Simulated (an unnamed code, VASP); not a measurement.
# Cross-check of FeBiO3 between VASP and the unnamed code

Aim: how closely do two programs agree when they are given the same cell, functional and k mesh? The cell is taken from a series of runs on this material, whose earlier steps may have relaxed, scaled, displaced or heated it; both programs get it as it stands.

Main program and level: unnamed code; plane waves, with VASP 6.6.1 beside it; dielectric response at PBEsol, DFT+U and single point at PBEsol, DFT+U.

## Step 1: Set-up

It takes space group R3c (No. 161, trigonal). Conventional cell: a = 5.588 Å, b = 5.588 Å, c = 13.867 Å, α = 90.00°, β = 90.00°, γ = 120.00°. Bi has 6 O at 2.31 to 2.52 Å nearest. Nearest to Fe lie 6 O at 1.94 to 2.12 Å. Nearest to O lie 2 Fe at 1.94 to 2.12 Å and 2 Bi at 2.31 to 2.52 Å. Farther neighbours and most contacts between anions are not listed.

## Step 2: unnamed code: dielectric response, PBEsol, DFT+U

Unnamed-code runs on norm-conserving files of PseudoDojo.

The response to a field tests empty states and converges slowly with the mesh.

Input file input.yaml:

```yaml
crystal:
  lattice:
    - [2.7938, 1.6130011821, 4.6223333333]
    - [-2.7938, 1.6130011821, 4.6223333333]
    - [0.0, -3.2260023641, 4.6223333333]
  atoms:
    - { symbol: Bi, position: [0.5, 0.5, 0.5] }
    - { symbol: Bi, position: [0.0, 0.0, 0.0] }
    - { symbol: Fe, position: [0.2788, 0.2788, 0.2788], spin: 3.0 }
    - { symbol: Fe, position: [0.7788, 0.7788, 0.7788], spin: -3.0 }
    - { symbol: O, position: [0.5577, 0.1027, 0.9767] }
    - { symbol: O, position: [0.1027, 0.9767, 0.5577] }
    - { symbol: O, position: [0.9767, 0.5577, 0.1027] }
    - { symbol: O, position: [0.0577, 0.4767, 0.6027] }
    - { symbol: O, position: [0.6027, 0.0577, 0.4767] }
    - { symbol: O, position: [0.4767, 0.6027, 0.0577] }
magnetization:
  spin_polarized: true
kpoints:
  mp_grid: { grid: [5, 5, 5] }
scf:
  occupations: { method: fixed }
hamiltonian:
  xc: pbesol
  pseudopotentials: { kind: nc }
  hubbard: [{ species: Fe, l: d, u_eff: 5.3 }]
dielectric: {}
```

Started as:

```console
dft run input.yaml --threads 4 --pin off --max-ram 16384MiB --backend cpu --events-out ev --progress --plain --runs-dir out
```

Numbers of over 12 decimals in the logs are rounded to 6 here.

What it wrote:

```text
Engine: dft, x86_64-unknown-linux-gnu
Pseudopotentials: kind: nc
Pseudopotential: Bi, nc, valence charge 15, recommended cutoff 897.975746 eV (normal), Bi.nc.paw (PseudoDojo's, or run here from an input of PseudoDojo's: the run reads no file of this project's for it)
Pseudopotential: Fe, nc, valence charge 16, recommended cutoff 1224.512381 eV (normal), Fe.nc.paw (PseudoDojo's, or run here from an input of PseudoDojo's: the run reads no file of this project's for it)
Pseudopotential: O, nc, valence charge 6, recommended cutoff 1142.878222 eV (normal), O.nc.paw (PseudoDojo's, or run here from an input of PseudoDojo's: the run reads no file of this project's for it)
Functional definition: PBEsol
  exchange = pbesol_x
  correlation = pbesol_c
Crystal: 10 atoms, lattice volume = 124.981 Å³
Basis set: ecut = 1224.512381 eV, 12135 PW (Γ), exchange–correlation on 144×144×144 points (8 copies of the dense FFT grid, shifted against one another)
Bands: 63, of which v1, the nominal top of the filled ones, is band 49 counted from 1 (48 counted from 0)
Symmetry: 3 space group operations
Space group: R3 (ITA 146), of the structure as read, at distance tolerance 5.0e-5 Å
Magnetic group: BNS 161.71 (UNI 1301), of the structure as read, at distance tolerance 5.0e-5 Å
k-points: 23 of 125 (time reversal used)
Non-local potential: Bi, projectors of the file, l = 0: 2, l = 1: 2, l = 2: 2, l = 3: 2
Non-local potential: Fe, projectors of the file, l = 0: 2, l = 1: 2, l = 2: 2
Non-local potential: O, projectors of the file, l = 0: 2, l = 1: 2, l = 2: 1
Initial density: superposition of atomic densities (chi_scale 0.1, normalization cell, long waves kept (reshape's long-wave potential 0.01 eV rms))
Starting moments: Σ|m| = 6 μB on 2 of 10 sites
Starting magnetic order: altermagnet, g-wave, bulk spin-momentum locking; spin-degenerate planes through Γ normal to [0 1 -1], [1 -1 0], [1 0 -1] of the run's lattice
Initial wavefunctions: pseudopotential atomic-orbital guess
Functional: x = pbesol(κ = 0.804, μ = 0.123457), c = pbesol(β = 0.046)
SCF 1 converged in 16 iterations: F = -13946.813311 eV  dr2 = 4.43e-8
a single point of the input's cell can leave the moments in the input for a lower state (scf.lower_state_search): this run first made a single point of its cell. This run's own SCFs start from the density of the state that the single point found, with the moments in the input. The single point stayed on the moments in the input.
k-points: 63 of 125 (irreducible under 1 space group operation, time reversal used)
Initial density: read from a saved state, or passed on in memory by an earlier SCF of this step, an earlier step, the calling program or the single point that the run made first
Stability of the state it starts from, as read at its close in the collinear treatment: not read negative (Ritz values of 1 − χ₀K, real part plus size of imaginary part, from 0.68 to 0.92, by its mixing steps under the symmetry group of the SCF that read it); its run was given moments
Starting moments: Σ|m| = 6 μB on 2 of 10 sites; this step starts from the density that it was given
iter 1 solved again at ethr=2.30e-7 eV; its pass at ethr=3.10e-3 eV (dr2=2.25e-4 eV) is discarded
SCF iter   1: F=—  HF=-13946.812736 eV  |F-HF|=—  |Δ(HF+E_count)|=         —  Δρ=4.87e-6 (↑4.87e-6 ↓4.79e-6)  dr2=5.29e-8  dr2_m=1.37e-8  M=0.000 μB ∫|m|=8.891 μB  β_m=0.30  ethr=2.30e-7  ⟨swp⟩=4.1  Hψ=48301  notcnv=0  defer=1512
eigensolver tolerance schedule: the retry pair's looser diagonalisation over-reported the residual by 4258.90 of it (diagonalisation noise at 0.46 of the residual, at the tolerance the schedule requests for it); recorded, not acted on — ethr = c·dr2/N_el stays at c = 1.0e-1
preconditioner: auto → Resta (q_TF=auto, 2.620 Å⁻¹)  ε∞=4.7  [insulator: Δε(μ)=2.645 eV  Ē_g=15.704 eV  n_scr=32 (ndim 8)  ℏωp=30.1 eV  f_vac=0.000  ε∞_Penn≈4.7]
spin=Collinear: Resta preconditioning applied to the charge; magnetization (m = ρ↑ − ρ↓) channel mixes plain (no charge-response kernel on spin).
SCF iter   2: F=—  HF=-13946.813311 eV  |F-HF|=—  |Δ(HF+E_count)|=   5.75e-4  Δρ=2.83e-6 (↑2.83e-6 ↓2.82e-6)  dr2=1.27e-8  dr2_m=4.17e-9  M=0.000 μB ∫|m|=8.891 μB  β_m=0.41  ethr=5.40e-11  ⟨swp⟩=4.0  Hψ=23869  notcnv=0  defer=1469
SCF iter   3: F=—  HF=-13946.813311 eV  |F-HF|=—  |Δ(HF+E_count)|=   2.41e-9  Δρ=1.66e-6 (↑1.66e-6 ↓1.66e-6)  dr2=3.03e-9  dr2_m=1.90e-9  M=0.000 μB ∫|m|=8.891 μB  β_m=0.51  ethr=1.30e-11  ⟨swp⟩=2.0  Hψ=10707  notcnv=0  defer=1469
SCF iter   4: F=—  HF=-13946.813311 eV  |F-HF|=—  |Δ(HF+E_count)|=   2.79e-9  Δρ=7.62e-7 (↑7.62e-7 ↓7.54e-7)  dr2=6.17e-10  dr2_m=3.49e-10  M=0.000 μB ∫|m|=8.891 μB  β_m=0.76  ethr=3.09e-12  ⟨swp⟩=2.0  Hψ=12473  notcnv=0  defer=1469
SCF iter   5: F=-13946.813311 eV  HF=-13946.813311 eV  |F-HF|=5.46e-11  |Δ(HF+E_count)|=  5.88e-10  Δρ=1.79e-7 (↑1.75e-7 ↓1.79e-7)  dr2=7.65e-11  dr2_m=4.22e-12  M=0.000 μB ∫|m|=8.891 μB  ethr=1.00e-12  ⟨swp⟩=10.3  Hψ=40223  notcnv=0
SCF 2 converged in 5 iterations: F = -13946.813311 eV  dr2 = 7.65e-11
NSCF: frozen V_eff on 13 k-points
DFPT response loops at Γ: preconditioner auto → Resta (q_TF=auto, 2.620 Å⁻¹)  ε∞=4.8 (no band partly filled); β = 1.00, the filter's whole step (`scf.mixing.beta` (0.30) is not read by the response loops at its default; to damp them type it under 1.00, their step now; it binds the ground state too); Broyden in place of MSR1
WARN: field response: ε∞, Z* and everything formed from them stand on the 5×5×5 k-mesh, whose period is 17.36 times the interband length at k = (0.2000, -0.4000, -0.4000) (spin ↓), direct gap 2.900 eV, 14 or more, which is no proof that they serve; for the points inside a basis there was no room: the run's memory limit does not hold the making of the basis
SCF converged after 5 iterations
Magnetization: 0.0000 μB (49.0000 up, 49.0000 down)
Absolute magnetization: 8.8908 μB (∫|ρ↑−ρ↓|)
Spin contamination: 4.7983 ħ² per cell (⟨S²⟩ above its minimum at these occupations)
Per-site moments (μB) at R_I (Å): [(-0.000834653, 0.954610), (0.000834651, 0.954610), (3.848858, 0.800405), (-3.848858, 0.800405), (0.043604, 0.800405), (0.043604, 0.800405), (0.043604, 0.800405), (-0.043604, 0.800405), (-0.043604, 0.800405), (-0.043604, 0.800405)]
Free energy (F): -13946.813311 eV
Harris-Foulkes:  -13946.813311 eV  (|F-HF|=5.46e-11)
Internal energy: -13946.813311 eV  (E = F + TS)
E sigma→0 (E₀):  -13946.813311 eV
Fermi energy:    10.824603 eV
--- Per-component energies (eV) ---
  E_band       = -782.093158
  E_kinetic    = 7050.608440
  E_local      = -11058.567874  (includes V_loc(G=0)·N_el)
  E_nonlocal   = -1643.323213
  E_hartree    = 3648.228595
  E_xc         = -2787.336427
  E_vxc        = -2403.790155  (∫ρ·V_xc dr)
  E_hubbard    = 3.614923  (on-site DFT+U / exact-exchange correction)
  E_vhub       = -23.477027  (the Hubbard potential's part of the band-sum identity)
  E_ewald      = -9160.037755
  E_smearing   = -0.000000  (= −TS)
  E_closure    = -0.000000  (closes the sum)
  Σ components = -13946.813311   (vs F -13946.813311, Δ=0.00e0)
--- Band table (eV; the first three rows and the last of 126) ---
  k-point 0 ↑: bands = [... 45 lower, 9.9787, 10.1593, 10.1593, 10.4061, 13.6644, 13.6644, 13.6841, 14.6922, ... 10 higher]
  k-point 1 ↑: bands = [... 45 lower, 10.0503, 10.2537, 10.3409, 10.6036, 13.6444, 13.6998, 13.7564, 14.5239, ... 10 higher]
  k-point 2 ↑: bands = [... 45 lower, 10.0015, 10.2321, 10.4295, 10.6608, 13.5748, 13.7050, 13.8631, 14.2442, ... 10 higher]
  k-point 62 ↓: bands = [... 45 lower, 9.8128, 10.2462, 10.4051, 10.6546, 13.6553, 13.6861, 13.8634, 14.1707, ... 10 higher]
Occupation matrices written to <dir>
--- Dielectric response (ions clamped): 2 representative field directions + reference, on 63 of 125 k-points (Σ response iterations 22) ---
  k mesh reduced under 1 symmetry operation, with k and −k counted as one. Each operation leaves every solved perturbation unchanged. A smaller set is not considered because the run solves the response to a homogeneous field
  ε∞ (high-frequency dielectric tensor):
        7.682822    -0.000000     0.000000
        0.000000     7.682822    -0.000000
       -0.000000    -0.000000     6.913226
  Born effective charges Z* (e; rows j = field, columns β = displacement):
    site 0:
         4.87907   -0.24197    0.00000
         0.24197    4.87907   -0.00000
        -0.00000   -0.00000    4.35090
    site 1:
         4.87907    0.24197   -0.00000
        -0.24197    4.87907   -0.00000
         0.00000   -0.00000    4.35090
    site 2:
         4.05738   -0.10435    0.00000
         0.10435    4.05738   -0.00000
        -0.00000   -0.00000    3.53168
    site 3:
         4.05738    0.10435   -0.00000
        -0.10435    4.05738   -0.00000
         0.00000   -0.00000    3.53168
    site 4:
        -3.26613   -0.40605   -0.16767
        -0.19700   -2.69151    0.60079
        -0.08087    0.67507   -2.62753
    site 5:
        -2.57404   -0.20258    0.60413
         0.00647   -3.38360   -0.15518
         0.62506   -0.26750   -2.62753
    site 6:
        -3.09629    0.29505   -0.43646
         0.50410   -2.86135   -0.44560
        -0.54419   -0.40757   -2.62753
    site 7:
        -3.09629   -0.29505    0.43646
        -0.50410   -2.86135   -0.44560
         0.54419   -0.40757   -2.62753
    site 8:
        -3.26613    0.40605    0.16767
         0.19700   -2.69151    0.60079
         0.08087    0.67507   -2.62753
    site 9:
        -2.57404    0.20258   -0.60413
        -0.00647   -3.38360   -0.15518
        -0.62506   -0.26750   -2.62753
  Z* charge neutrality: 1.185e-4 e pre-enforcement
  k-mesh period / interband length: 28.2 Å / 1.62 Å = 17.36 at k = (0.2000, -0.4000, -0.4000) (spin ↓), direct gap 2.900 eV — 14 or more, which is no proof of convergence
```

Elapsed: 15 min, on 4 threads of Intel Xeon Platinum 8488C (Sapphire Rapids), shared host; peak memory 11 GiB.

(Part 1 of 3 ends here.)

[Lines on the potential files, build, host, timing and source positions are cut from VASP's logs without a mark.]

[Logs are printed without paths, hosts, clocks, repeated set-up lines and the standing remarks that a program may print on its own settings, such as how far it seeks lower states.]

[Hosts, paths, dates, database ids (printed as entryN), source tags and the programs' standing remarks are cut or masked in the printed files.]
